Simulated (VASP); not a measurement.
## MnO2: structure and properties in VASP

Aim: relax MnO2, then compute properties on the relaxed cell. The steps: relaxing cell and atoms (PBE + U), second relaxation, single point with fields (PBE + U), band structure (PBE + U), total and projected DOS (PBE + U), band structure (TB-mBJ + U), volume scan with PBE + U and fit for PBE + U. The start is a computed cell from the Materials Project.

Method: PBE, DFT+U (Mn d 1 eV), spin-polarised from a ferromagnetic start; plane waves and PAW (Mn_pv, O), in VASP 6.6.1.

Experimental background.

“Local electronic structure of dilute hydrogen in beta-MnO2” (2024, arxiv:2401.02109) quotes from earlier work for MnO2, rutile (bulk crystal): moment of Mn (ordered Mn moment in helical phase) 2.34 μB [Earlier experimental value quoted in discussion; measurement temperature and sample not …].

Most raw output is cut from this account.

### Step 1. The structure

Before any relaxation, the start is as follows. It takes space group P4_2/mnm (No. 136, tetragonal). Conventional cell: a = 4.400 Å, b = 4.400 Å, c = 2.867 Å, α = 90.00°, β = 90.00°, γ = 90.00°. Nearest to Mn lie 6 O at 1.88 to 1.90 Å. Nearest to O lie 3 Mn at 1.88 to 1.90 Å. Farther neighbours and most contacts between anions are not listed.

Coordinates:

```xyz
6
Lattice="4.4004 0.0000 0.0000 0.0000 4.4004 0.0000 0.0000 0.0000 2.8671" Properties=species:S:1:pos:R:3 pbc="T T T"
Mn    2.2002    2.2002    1.4335
Mn    0.0000    0.0000    0.0000
O     3.5420    0.8585    1.4335
O     3.0587    3.0587    0.0000
O     0.8585    3.5420    1.4335
O     1.3418    1.3418    0.0000
```

### Step 2. Relaxing cell and atoms (PBE + U)

Properties are meant for the cell that this level of theory prefers, so cell and atoms are relaxed first (ISIF = 3) until forces and stress are small; EDIFFG sets the threshold. PBE, the usual starting point, adds the gradient of the density. A Hubbard U penalises fractional filling of the localised shell, which semilocal functionals favour.

INCAR reads:

```
SYSTEM = MnO2
PREC = Accurate
ENCUT = 520
EDIFF = 1E-06
NELM = 100
ISMEAR = 0
SIGMA = 0.05
LREAL = .FALSE.
ALGO = Normal
GGA = PE
NBANDS = 34
ISPIN = 2
MAGMOM = 4 4 0 0 0 0
LDAU = .TRUE.
LDAUTYPE = 2
LDAUL = 2 -1
LDAUU = 1 0
LDAUJ = 0 0
LDAUPRINT = 1
LASPH = .TRUE.
LMAXMIX = 4
LORBIT = 11
LWAVE = .FALSE.
LCHARG = .FALSE.
KPAR = 2
IBRION = 2
NSW = 60
ISIF = 3
EDIFFG = -0.01
```

POSCAR reads:

```
MnO2
1.0
    4.4004184607      0.0000000000      0.0000000000
    0.0000000000      4.4004184607      0.0000000000
    0.0000000000      0.0000000000      2.8670779400
Mn O
2 4
Direct
    0.5000000000      0.5000000000      0.5000000000
    0.0000000000      0.0000000000      0.0000000000
    0.8049161500      0.1950838500      0.5000000000
    0.6950838500      0.6950838500      0.0000000000
    0.1950838500      0.8049161500      0.5000000000
    0.3049161500      0.3049161500      0.0000000000
```

KPOINTS reads:

```
Automatic mesh
0
Gamma
5 5 7
0 0 0
```

PAW data sets: Mn_pv and O (PBE family, release 64).

On the command line:

```bash
mpirun -np 2 vasp_std
```

Wall time 3.3 min (2 MPI ranks of AMD EPYC 7R43, shared host); peak memory 0.39 GiB; 6.2 min of CPU time.

The magnetic state follows from one typed start and may not be the lowest. Experiment finds antiferromagnetic order in this phase (a transition is listed at 92.7 K, arxiv:2401.02109), so this ferromagnetic run describes another state. The k-mesh is coarse for a metal. The electron count would fill whole bands, but the bands touch or overlap. That can be a semimetal, a small gap that the functional closes or, with several bands partly filled, an ordinary metal. The run keeps the 16 symmetry operations of its start, so it cannot find a distortion of lower symmetry.

Step by step:

| step | energy less that of the first step (eV) | largest force (eV/Å) | pressure (GPa) | volume (Å³) |
| --- | --- | --- | --- | --- |
| 1 | 0.0000 | 0.0415 | 8.09 | 55.52 |
| 2 | 0.0071 | 0.2728 | -7.62 | 59.35 |
| 3 | -0.0442 | 0.1212 | -0.01 | 57.32 |
| 4 | -0.0442 | 0.1182 | 0.13 | 57.28 |
| 5 | -0.0458 | 0.0079 | 0.14 | 57.38 |

| conventional cell, symmetrised | before | after | change |
| --- | --- | --- | --- |
| a (Å) | 4.400 | 4.452 | +1.2 % |
| b (Å) | 4.400 | 4.452 | +1.2 % |
| c (Å) | 2.867 | 2.895 | +1.0 % |
| volume (Å³/atom) | 9.25 | 9.56 | +3.4 % |

Final coordinates:

```xyz
6
Lattice="4.4516 0.0000 0.0000 0.0000 4.4516 0.0000 0.0000 0.0000 2.8954" Properties=species:S:1:pos:R:3 pbc="T T T"
Mn    2.2258    2.2258    1.4477
Mn    0.0000    0.0000    0.0000
O     3.5860    0.8655    1.4477
O     3.0913    3.0913    0.0000
O     0.8655    3.5860    1.4477
O     1.3603    1.3603    0.0000
```

This step gave:

* electrons: 50
* bands: 34
* irreducible k-points: 24
* symmetry operations: 16
* free energy (TOTEN): -46.27 eV
* energy at zero smearing: -46.27 eV
* Fermi energy: 4.765 eV
* pressure: 0.1370 GPa
* moment of the cell, from the last line of the log: 6.002 μB
* metallic, judged on the points sampled: yes
* SCF cycles over all ionic steps: 53

Spin moment in the PAW sphere by atom:

| atom | spin moment in the PAW sphere (μB) |
| --- | --- |
| Mn1 | 2.80 |
| Mn2 | 2.80 |
| O3 | 0.05 |
| O4 | 0.05 |
| O5 | 0.05 |
| O6 | 0.05 |

It ends with a largest force of 0.008 eV/Å and a pressure of 0.14 GPa.

### Step 3. Second relaxation

A relaxation keeps the plane waves of the cell it began with, so it is repeated from the new cell, on a basis made for it.

INCAR is that of step 2.

POSCAR reads:

```
MnO2
1.0
    4.4515689296      0.0000000000      0.0000000000
    0.0000000000      4.4515689296      0.0000000000
    0.0000000000      0.0000000000      2.8954388431
Mn O
2 4
Direct
    0.5000000000      0.5000000000      0.5000000000
    0.0000000000      0.0000000000      0.0000000000
    0.8055697410      0.1944302590      0.5000000000
    0.6944302590      0.6944302590      0.0000000000
    0.1944302590      0.8055697410      0.5000000000
    0.3055697410      0.3055697410      0.0000000000
```

KPOINTS is that of step 2.

On the command line:

```bash
mpirun -np 2 vasp_std
```

It took 63 s on 2 MPI ranks; peak memory 0.39 GiB.

Little changed from the start: no atom moved by 0.005 Å and no cell edge by 0.1 %.

This step gave:

| Property | Result |
| --- | --- |
| free energy (TOTEN) | -46.28 eV |
| energy at zero smearing | -46.28 eV |
| Fermi energy | 4.766 eV |
| pressure | 0.09672 GPa |
| SCF cycles over all ionic steps | 17 |

It ends with a largest force of 0.008 eV/Å and a pressure of 0.10 GPa. The volume moved by under 0.01 %: the run met its threshold at the first step.

### Step 4. Single point with fields (PBE + U)

A single point on the relaxed cell gives a clean self-consistent state, with density, ELF and potential written out.

Edit INCAR of step 3 so:

```diff
@@ -23,7 +23,5 @@
 LWAVE = .FALSE.
-LCHARG = .FALSE.
-KPAR = 2
-IBRION = 2
-NSW = 60
-ISIF = 3
-EDIFFG = -0.01
+LCHARG = .TRUE.
+ISIF = 2
+LELF = .TRUE.
+LVHAR = .TRUE.
```

POSCAR is that of step 3.

KPOINTS is that of step 3.

On the command line:

```bash
mpirun -np 2 vasp_std
```

The job ended after 74 s (2 MPI ranks; peak memory 0.28 GiB; 2.4 min of CPU time).

With spin, VASP writes an ELF for each channel.

This step gave:

```yaml
scf_cycles: 17
```

Valence electrons inside each PAW sphere by angular momentum. Sphere charges, by row:

| atom | s (e) | p (e) | d (e) | tot (e) |
| --- | --- | --- | --- | --- |
| Mn1 | 0.342 | 6.443 | 4.847 | 11.63 |
| Mn2 | 0.342 | 6.443 | 4.847 | 11.63 |
| O3 | 1.568 | 3.454 | 0 | 5.021 |
| O4 | 1.568 | 3.454 | 0 | 5.021 |
| O5 | 1.568 | 3.454 | 0 | 5.021 |
| O6 | 1.568 | 3.454 | 0 | 5.021 |

Spin density in the ab plane at fractional z = 0.000, with atoms of Mn and O within 0.2 Å of it.

Values in e/Å³, 14 rows by 14 columns, each cell a mean:
```
 3.4  2.1  0.6  0.1  0.0  0.0  0.0  0.0  0.0  0.0  0.0  0.1  0.6  2.2
 1.5  0.8  0.2  0.1  0.0  0.0  0.0  0.0  0.0  0.0  0.0  0.0  0.1  0.6
 0.2  0.2  0.1  0.0  0.0  0.0  0.0  0.0  0.1  0.2  0.0  0.0  0.0  0.1
 0.0  0.0  0.0  0.0  0.0  0.0  0.0  0.0  0.2  0.2  0.1  0.0  0.0  0.0
 0.0  0.0  0.0  0.0  0.0  0.0  0.0  0.0  0.0  0.0  0.2  0.2  0.0  0.0
 0.0  0.0  0.0  0.0  0.0  0.0  0.0  0.0  0.0  0.0  0.2  0.1  0.0  0.0
 0.0  0.0  0.0  0.0  0.0  0.0  0.0  0.0  0.0  0.0  0.0  0.0  0.0  0.0
 0.0  0.0  0.0  0.1  0.0  0.0  0.0  0.0  0.0  0.0  0.0  0.0  0.0  0.0
 0.0  0.0  0.1  0.3  0.2 -0.1  0.0  0.0  0.0  0.0  0.0  0.0  0.0  0.0
 0.0  0.0  0.0  0.1  0.1  0.2  0.0  0.0  0.0  0.0  0.0  0.0  0.0  0.0
 0.1  0.0  0.0  0.0  0.1  0.3  0.1  0.0  0.0  0.0  0.0  0.0  0.1  0.1
 0.7  0.2  0.0  0.0  0.0  0.1  0.0  0.0  0.0  0.0  0.0  0.1  0.2  0.6
 2.5  0.9  0.2  0.0  0.0  0.0  0.0  0.0  0.0  0.0  0.0  0.2  0.8  2.1
 4.3  2.5  0.7  0.1  0.0  0.0  0.0  0.0  0.0  0.0  0.0  0.2  1.5  3.4
```
Columns run along a (4.5 Å), rows up along b (4.5 Å). Atoms in or near the plane, at fractional coordinates: Mn at (0.00, 0.00), O at (0.69, 0.69), O at (0.31, 0.31).

ELF of up spins in the ab plane at fractional z = 0.000, with atoms of Mn and O within 0.2 Å of it. It is the smooth field of the valence electrons, not physical close to the nuclei.

Ten even steps from '_' (0.01) to '@' (0.87), each cell a mean:
```
__::==..______..----::..::__
----::..______==%%%%##==..::
--::..______::##@@@@@@%%==..
..__________::%%@@****@@##::
____________::**%%****@@%%--
______....__..--##%%@@@@%%--
__..==****--....--**%%##==..
__==%%@@@@##==....::::::____
..++@@@@######--____________
..==@@%%++##@@**..__________
..::##%%%%@@@@**..______....
--..--##@@@@%%==______..::==
......::==++==..______::--::
__..--......________..----__
```
Columns run along a (4.5 Å), rows up along b (4.5 Å). Atoms in or near the plane, at fractional coordinates: Mn at (0.00, 0.00), O at (0.69, 0.69), O at (0.31, 0.31).

Valence density in the ab plane at fractional z = 0.000, with atoms of Mn and O within 0.2 Å of it. It is the smooth field of the valence electrons, not physical close to the nuclei.

Ten even steps from '_' (0 e/Å³) to '@' (15 e/Å³), each cell a mean:
```
##==..__________________::**
::..______________________::
__________________....______
________________..====..____
________________..--==..____
__________________....______
____________________________
________..__________________
______::--::________________
______--==--..______________
______::--::________________
..________________________..
**--____________________..==
@@**..__________________::##
```
Columns run along a (4.5 Å), rows up along b (4.5 Å). Atoms in or near the plane, at fractional coordinates: Mn at (0.00, 0.00), O at (0.69, 0.69), O at (0.31, 0.31).

In this run the pressure is 0.10 GPa, small enough to go on; single stress components reach 0.11 GPa.

### Step 5. Band structure (PBE + U)

The mesh alone shows little of the dispersion and can miss band extrema, so KPOINTS_OPT adds a path through the symmetry points after the self-consistent cycle.

Edit INCAR of step 4 so:

```diff
@@ -10,5 +10,5 @@
 GGA = PE
-NBANDS = 34
+NBANDS = 44
 ISPIN = 2
-MAGMOM = 4 4 0 0 0 0
+MAGMOM = 2.799 2.799 0.054 0.054 0.054 0.054
 LDAU = .TRUE.
@@ -23,5 +23,3 @@
 LWAVE = .FALSE.
-LCHARG = .TRUE.
-ISIF = 2
-LELF = .TRUE.
-LVHAR = .TRUE.
+LCHARG = .FALSE.
+KPAR = 2
```

POSCAR is that of step 4.

KPOINTS is that of step 4.

KPOINTS_OPT reads:

```
Line mode
16
Line-mode
Reciprocal
  0.00000000   0.00000000   0.00000000 GAMMA
  0.00000000   0.50000000   0.00000000 X

  0.00000000   0.50000000   0.00000000 X
  0.50000000   0.50000000   0.00000000 M

  0.50000000   0.50000000   0.00000000 M
  0.00000000   0.00000000   0.00000000 GAMMA

  0.00000000   0.00000000   0.00000000 GAMMA
  0.00000000   0.00000000   0.50000000 Z

  0.00000000   0.00000000   0.50000000 Z
  0.00000000   0.50000000   0.50000000 R

  0.00000000   0.50000000   0.50000000 R
  0.50000000   0.50000000   0.50000000 A

  0.50000000   0.50000000   0.50000000 A
  0.00000000   0.00000000   0.50000000 Z

  0.00000000   0.50000000   0.00000000 X
  0.00000000   0.50000000   0.50000000 R

  0.50000000   0.50000000   0.00000000 M
  0.50000000   0.50000000   0.50000000 A
```

On the command line:

```bash
mpirun -np 2 vasp_std
```

The job ended after 6.2 min (2 MPI ranks; peak memory 0.56 GiB; 12 min of CPU time).

This step gave:

| Property | Result |
| --- | --- |
| bands | 44 |
| Fermi energy | 4.765 eV |
| pressure | 0.1492 GPa |

Spin up. The electronic bands at the labelled points (eV, zero at the Fermi level; # counts the bands kept in this run):

| point | #15 | #16 | #17 | #18 | #19 | #20 | #21 | #22 |
| --- | --- | --- | --- | --- | --- | --- | --- | --- |
| Γ | -0.85 | -0.85 | -0.33 | -0.30 | -0.15 | 2.85 | 2.85 | 3.44 |
| 0.47 of the way | -1.20 | -1.13 | -0.48 | -0.45 | 0.83 | 2.74 | 2.78 | 3.20 |
| X | -1.38 | -1.38 | -0.68 | -0.68 | 2.28 | 2.28 | 2.65 | 2.65 |
| 0.47 of the way | -1.66 | -1.66 | -0.26 | -0.26 | 1.93 | 1.93 | 2.73 | 2.73 |
| M | -1.73 | -1.73 | 0.00 | 0.00 | 1.46 | 1.46 | 2.82 | 2.82 |
| 0.47 of the way | -1.26 | -1.20 | -0.39 | -0.15 | 1.06 | 2.65 | 2.72 | 2.83 |
| Γ | -0.85 | -0.85 | -0.33 | -0.30 | -0.15 | 2.85 | 2.85 | 3.44 |
| 0.47 of the way | -0.85 | -0.54 | -0.49 | -0.49 | 0.60 | 2.10 | 2.10 | 2.70 |
| Z | -1.09 | -1.09 | -0.15 | -0.15 | 1.36 | 1.36 | 1.84 | 1.84 |
| 0.47 of the way | -1.25 | -1.25 | -0.11 | -0.11 | 0.68 | 0.68 | 2.70 | 2.70 |
| R | -1.54 | -1.54 | -0.07 | -0.07 | 0.29 | 0.29 | 3.32 | 3.32 |
| 0.53 of the way | -1.27 | -1.27 | -0.25 | -0.25 | 0.87 | 0.87 | 2.89 | 2.89 |
| A | -0.86 | -0.86 | -0.59 | -0.59 | 1.86 | 1.86 | 2.00 | 2.00 |
| 0.47 of the way | -1.44 | -1.00 | -0.41 | -0.04 | 0.26 | 1.83 | 1.85 | 3.27 |
| Z | -1.09 | -1.09 | -0.15 | -0.15 | 1.36 | 1.36 | 1.84 | 1.84 |
| jump to X | -1.38 | -1.38 | -0.68 | -0.68 | 2.28 | 2.28 | 2.65 | 2.65 |
| 0.47 of the way | -1.04 | -1.04 | -0.62 | -0.62 | 1.21 | 1.21 | 2.89 | 2.89 |
| R | -1.54 | -1.54 | -0.07 | -0.07 | 0.29 | 0.29 | 3.32 | 3.32 |
| jump to M | -1.73 | -1.73 | 0.00 | 0.00 | 1.46 | 1.46 | 2.82 | 2.82 |
| 0.47 of the way | -1.45 | -1.45 | -0.34 | -0.34 | 1.87 | 1.87 | 2.22 | 2.22 |
| A | -0.86 | -0.86 | -0.59 | -0.59 | 1.86 | 1.86 | 2.00 | 2.00 |

Of the projections kept (Mn, O), the largest for each band there, as a share of the weight inside these atoms' spheres; weight between the spheres isn't counted:

| point | #15 | #16 | #17 | #18 | #19 | #20 | #21 | #22 |
| --- | --- | --- | --- | --- | --- | --- | --- | --- |
| Γ | O 0.99 | O 0.99 | Mn 0.72 | O 0.98 | Mn 0.90 | Mn 0.56 | Mn 0.56 | Mn 0.61 |
| X | O 0.55 | O 0.55 | O 0.55 | O 0.55 | Mn 0.58 | Mn 0.58 | Mn 0.55 | Mn 0.55 |
| M | O 0.93 | O 0.93 | O 0.60 | O 0.60 | Mn 0.75 | Mn 0.75 | Mn 0.56 | Mn 0.56 |
| Γ | O 0.99 | O 0.99 | Mn 0.72 | O 0.98 | Mn 0.90 | Mn 0.56 | Mn 0.56 | Mn 0.61 |
| Z | O 0.53 | O 0.53 | O 0.55 | O 0.55 | Mn 0.74 | Mn 0.74 | Mn 0.67 | Mn 0.67 |
| R | O 0.99 | O 0.99 | O 0.51 | O 0.51 | Mn 0.85 | Mn 0.85 | Mn 0.55 | Mn 0.55 |

Spin down. Electronic bands along the path, in eV, zero at the Fermi level; v1 is the highest filled band, c1 the lowest empty one:

| point | v4 | v3 | v2 | v1 | c1 | c2 | c3 | c4 |
| --- | --- | --- | --- | --- | --- | --- | --- | --- |
| Γ | -1.36 | -0.63 | -0.63 | -0.03 | 0.71 | 0.98 | 1.13 | 1.13 |
| 0.47 of the way | -1.73 | -1.60 | -0.98 | -0.25 | 0.97 | 1.32 | 1.37 | 1.43 |
| X | -2.47 | -2.47 | -0.86 | -0.86 | 1.35 | 1.35 | 1.68 | 1.68 |
| 0.47 of the way | -2.34 | -2.34 | -1.24 | -1.24 | 1.13 | 1.13 | 1.43 | 1.43 |
| M | -2.19 | -2.19 | -1.58 | -1.58 | 0.71 | 0.71 | 1.14 | 1.14 |
| 0.47 of the way | -1.99 | -1.95 | -1.50 | -0.60 | 0.75 | 1.13 | 1.39 | 1.68 |
| Γ | -1.36 | -0.63 | -0.63 | -0.03 | 0.71 | 0.98 | 1.13 | 1.13 |
| 0.47 of the way | -2.73 | -1.79 | -1.79 | -0.44 | 1.13 | 1.14 | 1.50 | 1.92 |
| Z | -2.58 | -2.58 | -2.00 | -2.00 | 1.68 | 1.68 | 1.89 | 1.89 |
| 0.47 of the way | -2.29 | -2.29 | -1.93 | -1.93 | 1.48 | 1.48 | 1.69 | 1.69 |
| R | -2.49 | -2.49 | -1.19 | -1.19 | 0.87 | 0.87 | 1.69 | 1.69 |
| 0.53 of the way | -1.83 | -1.83 | -1.14 | -1.14 | 1.16 | 1.16 | 1.73 | 1.73 |
| A | -1.42 | -1.42 | -1.13 | -1.13 | 1.58 | 1.58 | 1.75 | 1.75 |
| 0.47 of the way | -1.96 | -1.95 | -1.86 | -1.26 | 1.04 | 1.67 | 1.72 | 1.74 |
| Z | -2.58 | -2.58 | -2.00 | -2.00 | 1.68 | 1.68 | 1.89 | 1.89 |
| jump to X | -2.47 | -2.47 | -0.86 | -0.86 | 1.35 | 1.35 | 1.68 | 1.68 |
| 0.47 of the way | -2.57 | -2.57 | -1.03 | -1.03 | 1.46 | 1.46 | 1.93 | 1.93 |
| R | -2.49 | -2.49 | -1.19 | -1.19 | 0.87 | 0.87 | 1.69 | 1.69 |
| jump to M | -2.19 | -2.19 | -1.58 | -1.58 | 0.71 | 0.71 | 1.14 | 1.14 |
| 0.47 of the way | -2.12 | -2.12 | -2.00 | -2.00 | 1.31 | 1.31 | 1.62 | 1.62 |
| A | -1.42 | -1.42 | -1.13 | -1.13 | 1.58 | 1.58 | 1.75 | 1.75 |

Of the projections kept (Mn, O), the largest for each band there, as a share of the weight inside these atoms' spheres; weight between the spheres isn't counted:

| point | v4 | v3 | v2 | v1 | c1 | c2 | c3 | c4 |
| --- | --- | --- | --- | --- | --- | --- | --- | --- |
| Γ | O 0.94 | O 0.99 | O 0.99 | O 0.89 | Mn 1.00 | Mn 0.95 | Mn 1.00 | Mn 1.00 |
| X | O 0.81 | O 0.81 | O 0.95 | O 0.95 | Mn 0.92 | Mn 0.92 | Mn 0.92 | Mn 0.92 |
| M | O 0.91 | O 0.91 | O 0.95 | O 0.95 | Mn 0.99 | Mn 0.99 | Mn 1.00 | Mn 1.00 |
| Γ | O 0.94 | O 0.99 | O 0.99 | O 0.89 | Mn 1.00 | Mn 0.95 | Mn 1.00 | Mn 1.00 |
| Z | O 0.79 | O 0.79 | O 0.80 | O 0.80 | Mn 0.98 | Mn 0.98 | Mn 0.84 | Mn 0.84 |
| R | O 0.67 | O 0.67 | O 1.00 | O 1.00 | Mn 0.99 | Mn 0.99 | Mn 0.99 | Mn 0.99 |

There is no gap at this level; the bands overlap by 0.14 eV. Semilocal levels underestimate gaps, so a small one may be lost here.

### Step 6. Total and projected DOS (PBE + U)

Here the states are counted by energy and projected on the atoms. The mesh is finer than in the run before.

Edit INCAR of step 5 so:

```diff
@@ -5,3 +5,3 @@
 NELM = 100
-ISMEAR = 0
+ISMEAR = -5
 SIGMA = 0.05
@@ -25 +25,2 @@
 KPAR = 2
+NEDOS = 2001
```

POSCAR is that of step 5.

KPOINTS reads:

```
Automatic mesh
0
Gamma
7 7 10
0 0 0
```

On the command line:

```bash
mpirun -np 2 vasp_std
```

It took 3 min on 2 MPI ranks; peak memory 0.63 GiB; 6 min of CPU time.

With tetrahedra the forces and stress of a metal are not exact derivatives of the energy.

Numbers from this step:

```yaml
scf_cycles: 16
irreducible_k_points: 60
fermi_energy: 4.742 eV
pressure: -0.04751 GPa
moment_of_the_cell_from_the_last_line_of_the_log: 6.000 μB
dos_at_the_fermi_level_one_point_of_the_energy_grid: 0.06943 states/eV/cell
```

The density of states has structure finer than the step of the table below, so its rows give means over 0.5 eV, whole bins alone (the curve runs from -12.0 to 7.98 eV). Peaks (eV: height): total up -4.01: 4.51, -3.69: 4.95, -1.27: 4.24, -0.37: 4.64; total down -4.95: 4.17, 1.51: 5.69, 1.76: 10.9, 2.46: 5.05; Mn d up -4.01: 1.98, -3.69: 2.38, -3.48: 2.25, -2.42: 2.48; Mn d down -4.91: 1.21, 1.51: 4.80, 1.76: 9.53, 2.46: 3.84; O p up -5.69: 1.61, -3.69: 1.65, -1.27: 2.45, -0.37: 2.31.

States under -12.0 eV and over 8.0 eV are left out. Table of density of states by energy, zero at the Fermi level; means over each step; values in states/eV/cell:

| energy (eV) | total up | total down | Mn d up | Mn d down | O p up | O p down |
| --- | --- | --- | --- | --- | --- | --- |
| -8.0 | 0 | 0 | 0 | 0 | 0 | 0 |
| -7.5 | 0.101 | 0 | 0.0274 | 0 | 0.0403 | 0 |
| -7.0 | 0.944 | 0.0209 | 0.318 | 0.00244 | 0.368 | 0.0102 |
| -6.5 | 2.24 | 0.475 | 0.703 | 0.0816 | 0.866 | 0.233 |
| -6.0 | 2.95 | 1.88 | 1.02 | 0.297 | 1.16 | 0.947 |
| -5.5 | 2.36 | 2.52 | 1.05 | 0.448 | 0.912 | 1.25 |
| -5.0 | 1.85 | 2.81 | 0.648 | 0.781 | 0.748 | 1.36 |
| -4.5 | 2.18 | 1.82 | 0.822 | 0.486 | 0.852 | 0.921 |
| -4.0 | 3.43 | 1.81 | 1.47 | 0.313 | 1.26 | 0.987 |
| -3.5 | 3.42 | 2.86 | 1.80 | 0.371 | 1.02 | 1.67 |
| -3.0 | 2.42 | 2.09 | 1.32 | 0.242 | 0.699 | 1.27 |
| -2.5 | 2.86 | 1.58 | 1.65 | 0.198 | 0.777 | 0.962 |
| -2.0 | 1.93 | 2.21 | 1.12 | 0.352 | 0.544 | 1.32 |
| -1.5 | 2.72 | 1.90 | 0.913 | 0.241 | 1.29 | 1.21 |
| -1.0 | 2.56 | 1.67 | 0.616 | 0.116 | 1.45 | 1.16 |
| -0.5 | 3.06 | 0.483 | 1.04 | 0.0257 | 1.55 | 0.347 |
| 0.0 | 1.06 | 0.0741 | 0.399 | 0.00412 | 0.513 | 0.0549 |
| 0.5 | 0.629 | 0.00122 | 0.461 | 0.00109 | 0.0888 | 2.2e-5 |
| 1.0 | 1.07 | 1.72 | 0.700 | 1.50 | 0.233 | 0.0798 |
| 1.5 | 1.35 | 4.78 | 0.812 | 4.08 | 0.356 | 0.338 |
| 2.0 | 1.01 | 2.96 | 0.576 | 2.42 | 0.312 | 0.333 |
| 2.5 | 1.97 | 3.50 | 1.05 | 2.66 | 0.722 | 0.567 |
| 3.0 | 1.81 | 2.04 | 0.955 | 1.51 | 0.714 | 0.345 |
| 3.5 | 0.136 | 1.62 | 0.0729 | 1.12 | 0.0546 | 0.340 |
| 4.0 | 0 | 2.28 | 0 | 1.47 | 0 | 0.628 |
| 4.5 | 0 | 1.43 | 0 | 0.911 | 0 | 0.440 |
| 5.0 | 0 | 0.131 | 0 | 0.0856 | 0 | 0.0398 |
| 5.5 | 0 | 0 | 0 | 0 | 0 | 0 |

The finer mesh and the other smearing move the Fermi level by -0.02 eV from the 5×5×7 run, a small shift, which tests the Fermi level alone. Of the states within 0.3 eV of the Fermi level, the largest shares in the PAW spheres are O p 51 % and Mn d 35 %. The rest lies in smaller channels or between the spheres.

(Part 1 of 2 ends here.)

[Lines on the potential files, build, host, timing and source positions are cut from VASP's logs without a mark.]

[Logs are printed without paths, hosts, clocks, repeated set-up lines and the standing remarks that a program may print on its own settings, such as how far it seeks lower states.]

[Hosts, paths, dates, database ids (printed as entryN), source tags and the programs' standing remarks are cut or masked in the printed files.]

[A measured line is paired with the nearest computed mode of its activity, which favours agreement.]

[In band tables of VASP the shares of atoms and orbitals are scaled to a sum of 1 inside the atoms' spheres.]
